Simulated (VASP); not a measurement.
# LuHg (Pm-3m) in VASP: single point with LDA

Aim: the single point of LuHg with LDA.

Everything below comes from runs of VASP 6.6.1. Logs are shortened: lines on timing, memory, paths and dates and some standing lists are left out, and cuts for length are marked.

## (1) The cell of the first run

Symmetry: Pm-3m, No. 221, cubic system. The conventional cell has a = 3.457 Å, b = 3.457 Å, c = 3.457 Å, α = 90.00°, β = 90.00°, γ = 90.00°. Lu (site symmetry m-3m) has 8 Hg at 2.99 Å and 6 Lu at 3.46 Å within 3.9 Å. Within 3.9 Å of Hg (site symmetry m-3m) lie 8 Lu at 2.99 Å and 6 Hg at 3.46 Å.

## (2) Single point, LDA

INCAR reads:

```
PREC     = Accurate       # precision mode
ENCUT    = 550            # plane-wave cutoff, eV
EDIFF    = 1E-6           # SCF threshold, eV
ISMEAR   = -1             # smearing method
SIGMA    = 0.1            # smearing width, eV
LREAL    = False          # projectors in reciprocal space
LASPH    = True           # aspherical terms in the spheres
NELM     = 120            # most SCF steps
ALGO     = Normal         # electronic algorithm
ISIF     = 2              # what is computed and relaxed
LWAVE    = False          # write WAVECAR
LCHARG   = False          # write CHGCAR
GGA      = CA             # functional
NBANDS   = 30             # bands
GGA_COMPAT= False
```

KPOINTS reads:

```
Automatic mesh
0
Gamma
  8 8 8
```

POSCAR reads:

```
LuHg
1.0
    3.4565302849      0.0000000000      0.0000000000
    0.0000000000      3.4565302849      0.0000000000
    0.0000000000      0.0000000000      3.4565302849
Lu Hg
1 1
Direct
    0.5000000000      0.5000000000      0.5000000000
    0.0000000000      0.0000000000      0.0000000000
```

Potentials or basis: VASP PAW PBE potentials, release 64 (Lu, Hg_sv_GW).

Command:

```bash
cat potpaw_PBE.64/Lu/POTCAR potpaw_PBE.64/Hg_sv_GW/POTCAR > POTCAR
mpirun -np 1 vasp_std > vasp.out
```

OUTCAR:

```text
PREC = Accurate
   ENCUT = 550
   EDIFF = 1E-6
   ISMEAR = -1
   LREAL = False
   LASPH = True
   NELM = 120
   ISIF = 2
   GGA = CA

 ion  position               nearest neighbor table
   1  0.500  0.500  0.500-   2 2.99   2 2.99   2 2.99   2 2.99   2 2.99   2 2.99   2 2.99   2 2.99

   2  0.000  0.000  0.000-   1 2.99   1 2.99   1 2.99   1 2.99   1 2.99   1 2.99   1 2.99   1 2.99

  LATTYP: Found a simple cubic cell.
 ALAT       =     3.4565302849

  Lattice vectors:

 A1 = (   3.4565302849,   0.0000000000,   0.0000000000)
 A2 = (   0.0000000000,   3.4565302849,   0.0000000000)
 A3 = (   0.0000000000,   0.0000000000,   3.4565302849)

Analysis of symmetry for initial positions (statically):
=====================================================================
 Subroutine PRICEL returns:
 Original cell was already a primitive cell.

 Routine SETGRP: Setting up the symmetry group for a
 simple cubic supercell.

 Subroutine GETGRP returns: Found 48 space group operations
 (whereof 48 operations were pure point group operations)
 out of a pool of 48 trial point group operations.

The static configuration has the point symmetry O_h .

Analysis of symmetry for dynamics (positions and initial velocities):
=====================================================================
 Subroutine PRICEL returns:
 Original cell was already a primitive cell.

 Routine SETGRP: Setting up the symmetry group for a
 simple cubic supercell.

 Subroutine GETGRP returns: Found 48 space group operations
 (whereof 48 operations were pure point group operations)
 out of a pool of 48 trial point group operations.

The dynamic configuration has the point symmetry O_h .

 Subroutine INISYM returns: Found 48 space group operations
 (whereof 48 operations are pure point group operations),
 and found     1 'primitive' translations

----------------------------------------------------------------------------------------

                                     Primitive cell

  volume of cell :      41.2972

  direct lattice vectors                    reciprocal lattice vectors
     3.456530285  0.000000000  0.000000000     0.289307461  0.000000000  0.000000000
     0.000000000  3.456530285  0.000000000     0.000000000  0.289307461  0.000000000
     0.000000000  0.000000000  3.456530285     0.000000000  0.000000000  0.289307461

  length of vectors
     3.456530285  3.456530285  3.456530285     0.289307461  0.289307461  0.289307461

  position of ions in fractional coordinates (direct lattice)
     0.500000000  0.500000000  0.500000000
     0.000000000  0.000000000  0.000000000

  ion indices of the primitive-cell ions
   primitive index   ion index
                 1           1
                 2           2

----------------------------------------------------------------------------------------

 KPOINTS: Automatic mesh

Automatic generation of k-mesh.
 Grid dimensions read from file:
 generate k-points for:    8    8    8

 Generating k-lattice:

  Cartesian coordinates                     Fractional coordinates (reciprocal lattice)
     0.036163433  0.000000000  0.000000000     0.125000000  0.000000000  0.000000000
     0.000000000  0.036163433  0.000000000     0.000000000  0.125000000  0.000000000
     0.000000000  0.000000000  0.036163433     0.000000000  0.000000000  0.125000000

  Length of vectors
     0.036163433  0.036163433  0.036163433

  Shift w.r.t. Gamma in fractional coordinates (k-lattice)
     0.000000000  0.000000000  0.000000000

 Subroutine IBZKPT returns following result:
 ===========================================

 Found     35 irreducible k-points:

 Following reciprocal coordinates:
            Coordinates               Weight
  0.000000  0.000000  0.000000      1.000000
  0.125000  0.000000  0.000000      6.000000
  0.250000  0.000000  0.000000      6.000000
  0.375000  0.000000  0.000000      6.000000
  0.500000  0.000000  0.000000      3.000000
  0.125000  0.125000  0.000000     12.000000
[... 16 lines left out ...]
  0.375000  0.375000  0.125000     24.000000
  0.500000  0.375000  0.125000     24.000000
 [... further k-points ...]
   k-points           NKPTS =     35   k-points in BZ     NKDIM =     35   number of bands    NBANDS=     30
   number of dos      NEDOS =    301   number of ions     NIONS =      2
   total plane-waves  NPLWV =  21952
   dimension x,y,z NGX =    28 NGY =   28 NGZ =   28
   dimension x,y,z NGXF=    56 NGYF=   56 NGZF=   56
   ions per type =               1   1
   NGX,Y,Z   is equivalent  to a cutoff of  13.47, 13.47, 13.47 a.u.
   NGXF,Y,Z  is equivalent  to a cutoff of  26.93, 26.93, 26.93 a.u.
 SYSTEM =  unknown system
   PREC   = accura    normal or accurate (medium, high low for compatibility)
   ISTART =      0    job   : 0-new  1-cont  2-samecut
   ICHARG =      2    charge: 1-file 2-atom 10-const
   ISPIN  =      1    spin polarized calculation?
   LNONCOLLINEAR =      F non collinear calculations
   LSORBIT =      F    spin-orbit coupling
   LASPH  =      T    aspherical Exc in radial PAW
   ENCUT  =  550.0 eV  40.42 Ry    6.36 a.u.   6.61  6.61  6.61*2*pi/ulx,y,z
   NELM   =    120;   NELMIN=  2; NELMDL= -5     # of ELM steps
   EDIFF  = 0.1E-05   stopping-criterion for ELM
   LREAL  =      F    real-space projection
   EDIFFG = 0.1E-04   stopping-criterion for IOM
   NSW    =      0    number of steps for IOM
   IBRION =     -1    ionic relax: 0-MD 1-quasi-New 2-CG
   NFREE  =      0    steps in history (QN), initial steepest desc. (CG)
   ISIF   =      2    stress and relaxation
   ISYM   =      2    0-nonsym 1-usesym 2-fastsym
   POTIM  = 0.5000    time-step for ionic-motion
   TEBEG  =    0.0;   TEEND  =   0.0 temperature during run
   PSTRESS=    0.0 pullay stress
   NELECT =      45.0000    total number of electrons
   NUPDOWN=      -1.0000    fix difference up-down
   EMIN   =  10.00;   EMAX   =-10.00  energy-range for DOS
   EFERMI =   0.00;   METHOD = LEGACY
   ISMEAR =    -1;   SIGMA  =   0.10  broadening in eV -4-tet -1-fermi 0-gaus
   EFERMI_NEDOS =   21; number of points for ismear=-14 and -15
   IALGO  =     38    algorithm
   IMIX   =      4    mixing-type and parameters
     AMIX     =   0.40;   BMIX     =  1.00
     AMIX_MAG =   1.60;   BMIX_MAG =  1.00
  volume/ion in A,a.u.               =      20.65       139.34
  Fermi-wavevector in a.u.,A,eV,Ry     =   1.684633  3.183495 38.613175  2.837988
  Thomas-Fermi vector in A             =   2.767621
   LORBIT       =      0    0 simple, 1 ext, 2 COOP (PROOUT), +10 PAW based schemes
   GGA     = CA    functional components
   LHFCALC =     F    Hartree Fock is set to
   AEXX    =    0.0000 exact exchange contribution
   IVDW    =     0    specifies the selected vdW correction
   LEPSILON=     F    determine dielectric tensor
   LRPA    =     F    only Hartree local field effects (RPA)
 non-spin polarized calculation
  energy-cutoff  :      550.00
  volume of cell :       41.30
 maximum number of plane-waves:      1231
 NGX is ok and might be reduce to    28
   NGX = 13   NGY = 13   NGZ = 13

 number of electron      44.9999997 magnetization

 Free energy of the ion-electron system (eV)
  ---------------------------------------------------
  ext. energy  EPLUGINS =         0.00000000
  ---------------------------------------------------
  free energy    TOTEN  =        -7.26263547 eV

  energy without entropy =       -7.20528330  energy(sigma->0) =       -7.23395939

 E-fermi :   5.9984     XC(G=0): -12.7011

 val. band max:        5.9565234624   @ k =   0.3750   0.0000   0.0000
 cond. band min:       6.0128682743   @ k =   0.3750   0.2500   0.1250
 fundamental gap:      0.0563448119
 Fermi energy:         5.9984485746

 k-point     1 :       0.0000    0.0000    0.0000
  band No.  band energies     occupation
      1    -109.6288      2.00000
      2     -58.1402      2.00000
      3     -58.1402      2.00000
      4     -58.1402      2.00000
      5     -50.2000      2.00000
      6     -20.9890      2.00000
[... 22 lines left out ...]
     29      11.0955      0.00000
     30      14.8832      0.00000

 k-point     2 :       0.1250    0.0000    0.0000
  band No.  band energies     occupation
      1    -109.6287      2.00000
      2     -58.1413      2.00000
      3     -58.1401      2.00000
      4     -58.1401      2.00000
      5     -50.1983      2.00000
      6     -21.0363      2.00000
[... 22 lines left out ...]
     29      12.8339      0.00000
     30      16.1505      0.00000

 k-point     3 :       0.2500    0.0000    0.0000
  band No.  band energies     occupation
      1    -109.6287      2.00000
      2     -58.1440      2.00000
      3     -58.1400      2.00000
      4     -58.1400      2.00000
      5     -50.1941      2.00000
      6     -21.1485      2.00000
[... 22 lines left out ...]
     29      14.7932      0.00000
     30      17.5774      0.00000

 k-point     4 :       0.3750    0.0000    0.0000
  band No.  band energies     occupation
      1    -109.6287      2.00000
      2     -58.1465      2.00000
      3     -58.1398      2.00000
      4     -58.1398      2.00000
      5     -50.1900      2.00000
      6     -21.2579      2.00000
[... 22 lines left out ...]
     29      16.9045      0.00000
     30      17.0286      0.00000

 k-point     5 :       0.5000    0.0000    0.0000
  band No.  band energies     occupation
      1    -109.6287      2.00000
      2     -58.1477      2.00000
      3     -58.1398      2.00000
      4     -58.1398      2.00000
      5     -50.1883      2.00000
      6     -21.3024      2.00000
[... 22 lines left out ...]
     29      16.8016      0.00000
     30      17.9392      0.00000
[... 526 lines left out ...]
     29      15.3258      0.00000
     30      16.2633      0.00000

 k-point    22 :       0.5000    0.2500    0.1250
  band No.  band energies     occupation
      1    -109.6286      2.00000
      2     -58.1471      2.00000
      3     -58.1432      2.00000
      4     -58.1405      2.00000
      5     -50.1820      2.00000
      6     -21.2678      2.00000
[... 22 lines left out ...]
     29      14.3453      0.00000
     30      16.4012      0.00000

 k-point    23 :       0.3750    0.3750    0.1250
  band No.  band energies     occupation
      1    -109.6286      2.00000
      2     -58.1458      2.00000
      3     -58.1457      2.00000
      4     -58.1404      2.00000
      5     -50.1800      2.00000
      6     -21.2131      2.00000
[... 22 lines left out ...]
     29      13.8446      0.00000
     30      16.4408      0.00000

 k-point    24 :       0.5000    0.3750    0.1250
  band No.  band energies     occupation
      1    -109.6286      2.00000
      2     -58.1468      2.00000
      3     -58.1457      2.00000
      4     -58.1403      2.00000
      5     -50.1785      2.00000
      6     -21.2493      2.00000
[... 22 lines left out ...]
     29      13.4306      0.00000
     30      16.3870      0.00000

 [... further k-points ...]

------------------------ aborting loop because EDIFF is reached ----------------------------------------

  FORCE on cell =-STRESS in cart. coord.  units (eV):
  Direction    XX          YY          ZZ          XY          YZ          ZX
  --------------------------------------------------------------------------------------
  -------------------------------------------------------------------------------------
  Total        2.2055980      2.2055980      2.2055980     -0.0000000     -0.0000000      0.0000000
  in kB       85.5688806     85.5688806     85.5688806     -0.0000000     -0.0000000      0.0000000
  external PRESSURE =      85.5688806 kB  Pullay stress =       0.0000000 kB

 VOLUME and BASIS-vectors are now :
 -----------------------------------------------------------------------------
  energy-cutoff  :      550.00
  volume of cell :       41.30
      direct lattice vectors                 reciprocal lattice vectors
     3.456530285  0.000000000  0.000000000     0.289307461  0.000000000  0.000000000
     0.000000000  3.456530285  0.000000000     0.000000000  0.289307461  0.000000000
     0.000000000  0.000000000  3.456530285     0.000000000  0.000000000  0.289307461

 POSITION                                       TOTAL-FORCE (eV/Angst)
 -----------------------------------------------------------------------------------
      1.72827      1.72827      1.72827         0.000000      0.000000      0.000000
      0.00000      0.00000      0.00000         0.000000      0.000000      0.000000
 -----------------------------------------------------------------------------------
    total drift:                                0.000000      0.000000      0.000000

  FREE ENERGIE OF THE ION-ELECTRON SYSTEM (eV)
  ---------------------------------------------------
  free  energy   TOTEN  =        -7.2626354748 eV

  energy  without entropy=       -7.2052832990  energy(sigma->0) =       -7.23395939
```

Run time: 68 s. Hardware: 1 thread of Intel Xeon Platinum 8259CL at 2.50GHz (Skylake/Cascade Lake), shared host; peak memory 0.19 GiB.

What came out:

```yaml
Free_energy: -7.2626 eV
Pressure: 8.6 GPa
Band_gap_on_the_k_mesh: zero (an odd number of electrons rules out a gap without spin polarisation)
```

Levels at points of the mesh, in eV from the Fermi level:
| k point | band 21 | band 22 | band 23 | band 24 | band 25 | band 26 |
| --- | --- | --- | --- | --- | --- | --- |
| (0.00, 0.00, 0.00) | -5.26 | 0.46 | 0.46 | 4.98 | 4.98 | 4.98 |
| (0.50, 0.00, 0.00) | -4.99 | -4.87 | -0.13 | 1.20 | 1.20 | 4.48 |
| (0.50, 0.50, 0.00) | -4.81 | -0.79 | -0.79 | 0.58 | 3.80 | 3.80 |
| (0.50, 0.50, 0.50) | -2.50 | -2.50 | -2.50 | -1.29 | 6.32 | 6.32 |

Caveat: the cell stands under pressure; the PAW data sets were made with another functional, which shifts forces and pressure a little; spin-orbit coupling is left out, which moves the levels of the heavy elements.

The gap in the log of VASP goes by the Fermi energy; the results here count the filled bands.